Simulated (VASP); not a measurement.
# LaHg (Pm-3m) in VASP: notebook

LaHg is run at these levels: PBEsol; tasks: relaxation of the atoms.

All numbers are computed with VASP 6.6.1; they aren't measurements. Logs are shortened: lines on timing, memory, paths and dates and some standing lists are left out, and cuts for length are marked.

### 1 The cell of the first run

It takes space group Pm-3m (No. 221, cubic). Conventional cell: a = 3.377 Å, b = 3.377 Å, c = 3.377 Å, α = 90.00°, β = 90.00°, γ = 90.00°. La (site symmetry m-3m) has 8 Hg at 2.92 Å and 6 La at 3.38 Å within 3.9 Å. Within 3.9 Å of Hg (site symmetry m-3m) lie 8 La at 2.92 Å and 6 Hg at 3.38 Å.

### 2 Relaxation of the atoms, PBEsol

The input, INCAR:

```
SYSTEM = LaHg
PREC = Accurate
ENCUT = 520
EDIFF = 1E-6
ISMEAR = -1
SIGMA = 0.05
LREAL = .False.
LASPH = .True.
NELM = 80
ALGO = Normal
ISIF = 2
LWAVE = .False.
LCHARG = .False.
GGA = PS
IBRION = 2
NSW = 50
EDIFFG = -0.01
```

The input, KPOINTS:

```
Automatic mesh
0
Gamma
  9 9 9
  0 0 0
```

The input, POSCAR:

```
LaHg
1.0
    3.3765445240      0.0000000000      0.0000000000
    0.0000000000      3.3765445240      0.0000000000
    0.0000000000      0.0000000000      3.3765445240
La Hg
1 1
Direct
    0.5000000000      0.5000000000      0.5000000000
    0.0000000000      0.0000000000      0.0000000000
```

Potentials or basis: VASP PAW PBE potentials, release 64 (La, Hg).

Run with:

```
$ cat potpaw_PBE.64/La/POTCAR potpaw_PBE.64/Hg/POTCAR > POTCAR
$ mpirun -np 1 vasp_std > vasp.out
```

OUTCAR:

```text
SYSTEM = LaHg
   PREC = Accurate
   ENCUT = 520
   EDIFF = 1E-6
   ISMEAR = -1
   LREAL = .False.
   LASPH = .True.
   NELM = 80
   ISIF = 2
   GGA = PS
   IBRION = 2
   NSW = 50
   EDIFFG = -0.01

 ion  position               nearest neighbor table
   1  0.500  0.500  0.500-   2 2.92   2 2.92   2 2.92   2 2.92   2 2.92   2 2.92   2 2.92   2 2.92

   2  0.000  0.000  0.000-   1 2.92   1 2.92   1 2.92   1 2.92   1 2.92   1 2.92   1 2.92   1 2.92

  LATTYP: Found a simple cubic cell.
 ALAT       =     3.3765445240

  Lattice vectors:

 A1 = (   3.3765445240,   0.0000000000,   0.0000000000)
 A2 = (   0.0000000000,   3.3765445240,   0.0000000000)
 A3 = (   0.0000000000,   0.0000000000,   3.3765445240)

Analysis of symmetry for initial positions (statically):
=====================================================================
 Subroutine PRICEL returns:
 Original cell was already a primitive cell.

 Routine SETGRP: Setting up the symmetry group for a
 simple cubic supercell.

 Subroutine GETGRP returns: Found 48 space group operations
 (whereof 48 operations were pure point group operations)
 out of a pool of 48 trial point group operations.

The static configuration has the point symmetry O_h .

Analysis of symmetry for dynamics (positions and initial velocities):
=====================================================================
 Subroutine PRICEL returns:
 Original cell was already a primitive cell.

 Routine SETGRP: Setting up the symmetry group for a
 simple cubic supercell.

 Subroutine GETGRP returns: Found 48 space group operations
 (whereof 48 operations were pure point group operations)
 out of a pool of 48 trial point group operations.

The dynamic configuration has the point symmetry O_h .

 Subroutine INISYM returns: Found 48 space group operations
 (whereof 48 operations are pure point group operations),
 and found     1 'primitive' translations

----------------------------------------------------------------------------------------

                                     Primitive cell

  volume of cell :      38.4962

  direct lattice vectors                    reciprocal lattice vectors
     3.376544524  0.000000000  0.000000000     0.296160762  0.000000000  0.000000000
     0.000000000  3.376544524  0.000000000     0.000000000  0.296160762  0.000000000
[... 94 lines left out ...]
   TEBEG  =    0.0;   TEEND  =   0.0 temperature during run
   PSTRESS=    0.0 pullay stress
   NELECT =      23.0000    total number of electrons
   NUPDOWN=      -1.0000    fix difference up-down
   EMIN   =  10.00;   EMAX   =-10.00  energy-range for DOS
   EFERMI =   0.00;   METHOD = LEGACY
   ISMEAR =    -1;   SIGMA  =   0.05  broadening in eV -4-tet -1-fermi 0-gaus
   EFERMI_NEDOS =   21; number of points for ismear=-14 and -15
   IALGO  =     38    algorithm
   IMIX   =      4    mixing-type and parameters
     AMIX     =   0.40;   BMIX     =  1.00
     AMIX_MAG =   1.60;   BMIX_MAG =  1.00
  volume/ion in A,a.u.               =      19.25       129.89
  Fermi-wavevector in a.u.,A,eV,Ry     =   1.378833  2.605616 25.867126  1.901180
  Thomas-Fermi vector in A             =   2.503858
   LORBIT       =      0    0 simple, 1 ext, 2 COOP (PROOUT), +10 PAW based schemes
   GGA     = PS    functional components
   LHFCALC =     F    Hartree Fock is set to
   AEXX    =    0.0000 exact exchange contribution
   IVDW    =     0    specifies the selected vdW correction
   LEPSILON=     F    determine dielectric tensor
   LRPA    =     F    only Hartree local field effects (RPA)
 conjugate gradient relaxation of ions
 non-spin polarized calculation
  energy-cutoff  :      520.00
  volume of cell :       38.50
 maximum number of plane-waves:      1046
 NGX is ok and might be reduce to    28
   NGX = 13   NGY = 13   NGZ = 13

 number of electron      23.0000003 magnetization

 Free energy of the ion-electron system (eV)
  ---------------------------------------------------
  ext. energy  EPLUGINS =         0.00000000
  ---------------------------------------------------
  free energy    TOTEN  =        -4.90380515 eV

  energy without entropy =       -4.88820017  energy(sigma->0) =       -4.89600266

 E-fermi :  11.0172     XC(G=0): -12.4967

 val. band max:       10.9942724389   @ k =   0.4444   0.2222   0.1111
 cond. band min:      11.0771126742   @ k =   0.4444   0.4444   0.1111
 fundamental gap:      0.0828402353
 Fermi energy:        11.0171709498

 k-point     1 :       0.0000    0.0000    0.0000
  band No.  band energies     occupation
      1     -21.5699      2.00000
      2      -4.6111      2.00000
      3      -4.6111      2.00000
      4      -4.6111      2.00000
      5       1.4058      2.00000
      6       1.4058      2.00000
      7       2.6041      2.00000
      8       2.6041      2.00000
      9       2.6041      2.00000
     10       2.6318      2.00000
     11      10.8861      1.86440
     12      10.8861      1.86440
     13      13.4981      0.00000
     14      13.5061      0.00000
[... 401 lines left out ...]
      2      -6.4313      2.00000
      3      -5.9271      2.00000
      4      -4.5700      2.00000
      5       1.8308      2.00000
      6       2.0848      2.00000
      7       2.2502      2.00000
      8       2.5948      2.00000
      9       3.1281      2.00000
     10       5.5566      2.00000
     11      10.1887      2.00000
     12      11.0802      0.44183
     13      12.4604      0.00000
     14      13.2046      0.00000
     15      13.5515      0.00000

 [... further k-points ...]

------------------------ aborting loop because EDIFF is reached ----------------------------------------

  FORCE on cell =-STRESS in cart. coord.  units (eV):
  Direction    XX          YY          ZZ          XY          YZ          ZX
  --------------------------------------------------------------------------------------
  -------------------------------------------------------------------------------------
  Total       12.6446891     12.6446891     12.6446891     -0.0000000     -0.0000000     -0.0000000
  in kB      526.2611332    526.2611332    526.2611332     -0.0000000     -0.0000000     -0.0000000
  external PRESSURE =     526.2611332 kB  Pullay stress =       0.0000000 kB

 VOLUME and BASIS-vectors are now :
 -----------------------------------------------------------------------------
  energy-cutoff  :      520.00
  volume of cell :       38.50
      direct lattice vectors                 reciprocal lattice vectors
     3.376544524  0.000000000  0.000000000     0.296160762  0.000000000  0.000000000
     0.000000000  3.376544524  0.000000000     0.000000000  0.296160762  0.000000000
     0.000000000  0.000000000  3.376544524     0.000000000  0.000000000  0.296160762

 POSITION                                       TOTAL-FORCE (eV/Angst)
 -----------------------------------------------------------------------------------
      1.68827      1.68827      1.68827         0.000000      0.000000      0.000000
      0.00000      0.00000      0.00000         0.000000      0.000000      0.000000
 -----------------------------------------------------------------------------------
    total drift:                               -0.000000      0.000000      0.000000

  FREE ENERGIE OF THE ION-ELECTRON SYSTEM (eV)
  ---------------------------------------------------
  free  energy   TOTEN  =        -4.9038051492 eV

  energy  without entropy=       -4.8882001718  energy(sigma->0) =       -4.89600266

 reached required accuracy - stopping structural energy minimisation
```

Wall time 36 s (1 thread of Intel Xeon 8259CL, shared host); peak memory 0.18 GiB.

What came out:

```
Free energy             : -4.9038 eV
Pressure after relaxing : 52.6 GPa
Band gap on the k mesh  : zero (an odd number of electrons rules out a gap without spin polarisation)
```

Final structure:
```xyz
2
Lattice="3.3765 0.0000 0.0000 0.0000 3.3765 0.0000 0.0000 0.0000 3.3765" Properties=species:S:1:pos:R:3 pbc="T T T"
La    1.6883    1.6883    1.6883
Hg    0.0000    0.0000    0.0000
```

Caveat: the relaxation stopped at its first step, so nothing moved; the PAW data sets were made with another functional, which shifts forces and pressure a little; spin-orbit coupling is left out, which moves the levels of the heavy elements.

### 3 Relaxation of the atoms, PBEsol

This run uses another cell than the first one, of 23.69 Å³/atom.

The input, INCAR:

```
  PREC = Accurate
  ENCUT = 520
  EDIFF = 1E-6
  ISMEAR = -1
  SIGMA = 0.05
  LREAL = F
  LASPH = T
  NELM = 100
  ALGO = Normal
  ISIF = 2
  LWAVE = F
  LCHARG = F
  GGA = PS
  IBRION = 2
  NSW = 50
  EDIFFG = -0.01
```

The input, KPOINTS:

```
regular mesh
0
Gamma
  9 9 9
```

The input, POSCAR:

```
LaHg
1.0
    3.6185231681      0.0000000000      0.0000000000
    0.0000000000      3.6185231681      0.0000000000
    0.0000000000      0.0000000000      3.6185231681
La Hg
1 1
Direct
    0.5000000000      0.5000000000      0.5000000000
    0.0000000000      0.0000000000      0.0000000000
```

Potentials or basis: VASP PAW PBE potentials, release 64 (La, Hg).

Run with:

```
$ cat potpaw_PBE.64/La/POTCAR potpaw_PBE.64/Hg/POTCAR > POTCAR
$ mpirun -np 1 vasp_std > vasp.out
```

Wall time 46 s (1 thread of Intel Xeon 8259CL, shared host); peak memory 0.19 GiB.

The run converged. Its results:

| Property | Result |
| --- | --- |
| Free energy | -6.6271 eV |
| Pressure after relaxing | 15.5 GPa |
| Band gap on the k mesh | zero (an odd number of electrons rules out a gap without spin polarisation) |

Final structure:
```
La Hg
1.0
     3.61852    0.00000    0.00000
     0.00000    3.61852    0.00000
     0.00000    0.00000    3.61852
La Hg
1 1
Direct
  0.50000 0.50000 0.50000
  0.00000 0.00000 0.00000
```

Levels at points of the mesh, in eV from the Fermi level:
```
           k point  band 9  band 10  band 11  band 12  band 13  band 14
(0.00, 0.00, 0.00)   -7.63    -7.63    -0.06    -0.06     2.02     2.02
```

Caveat: the relaxation stopped at its first step, so nothing moved; the PAW data sets were made with another functional, which shifts forces and pressure a little; spin-orbit coupling is left out, which moves the levels of the heavy elements.
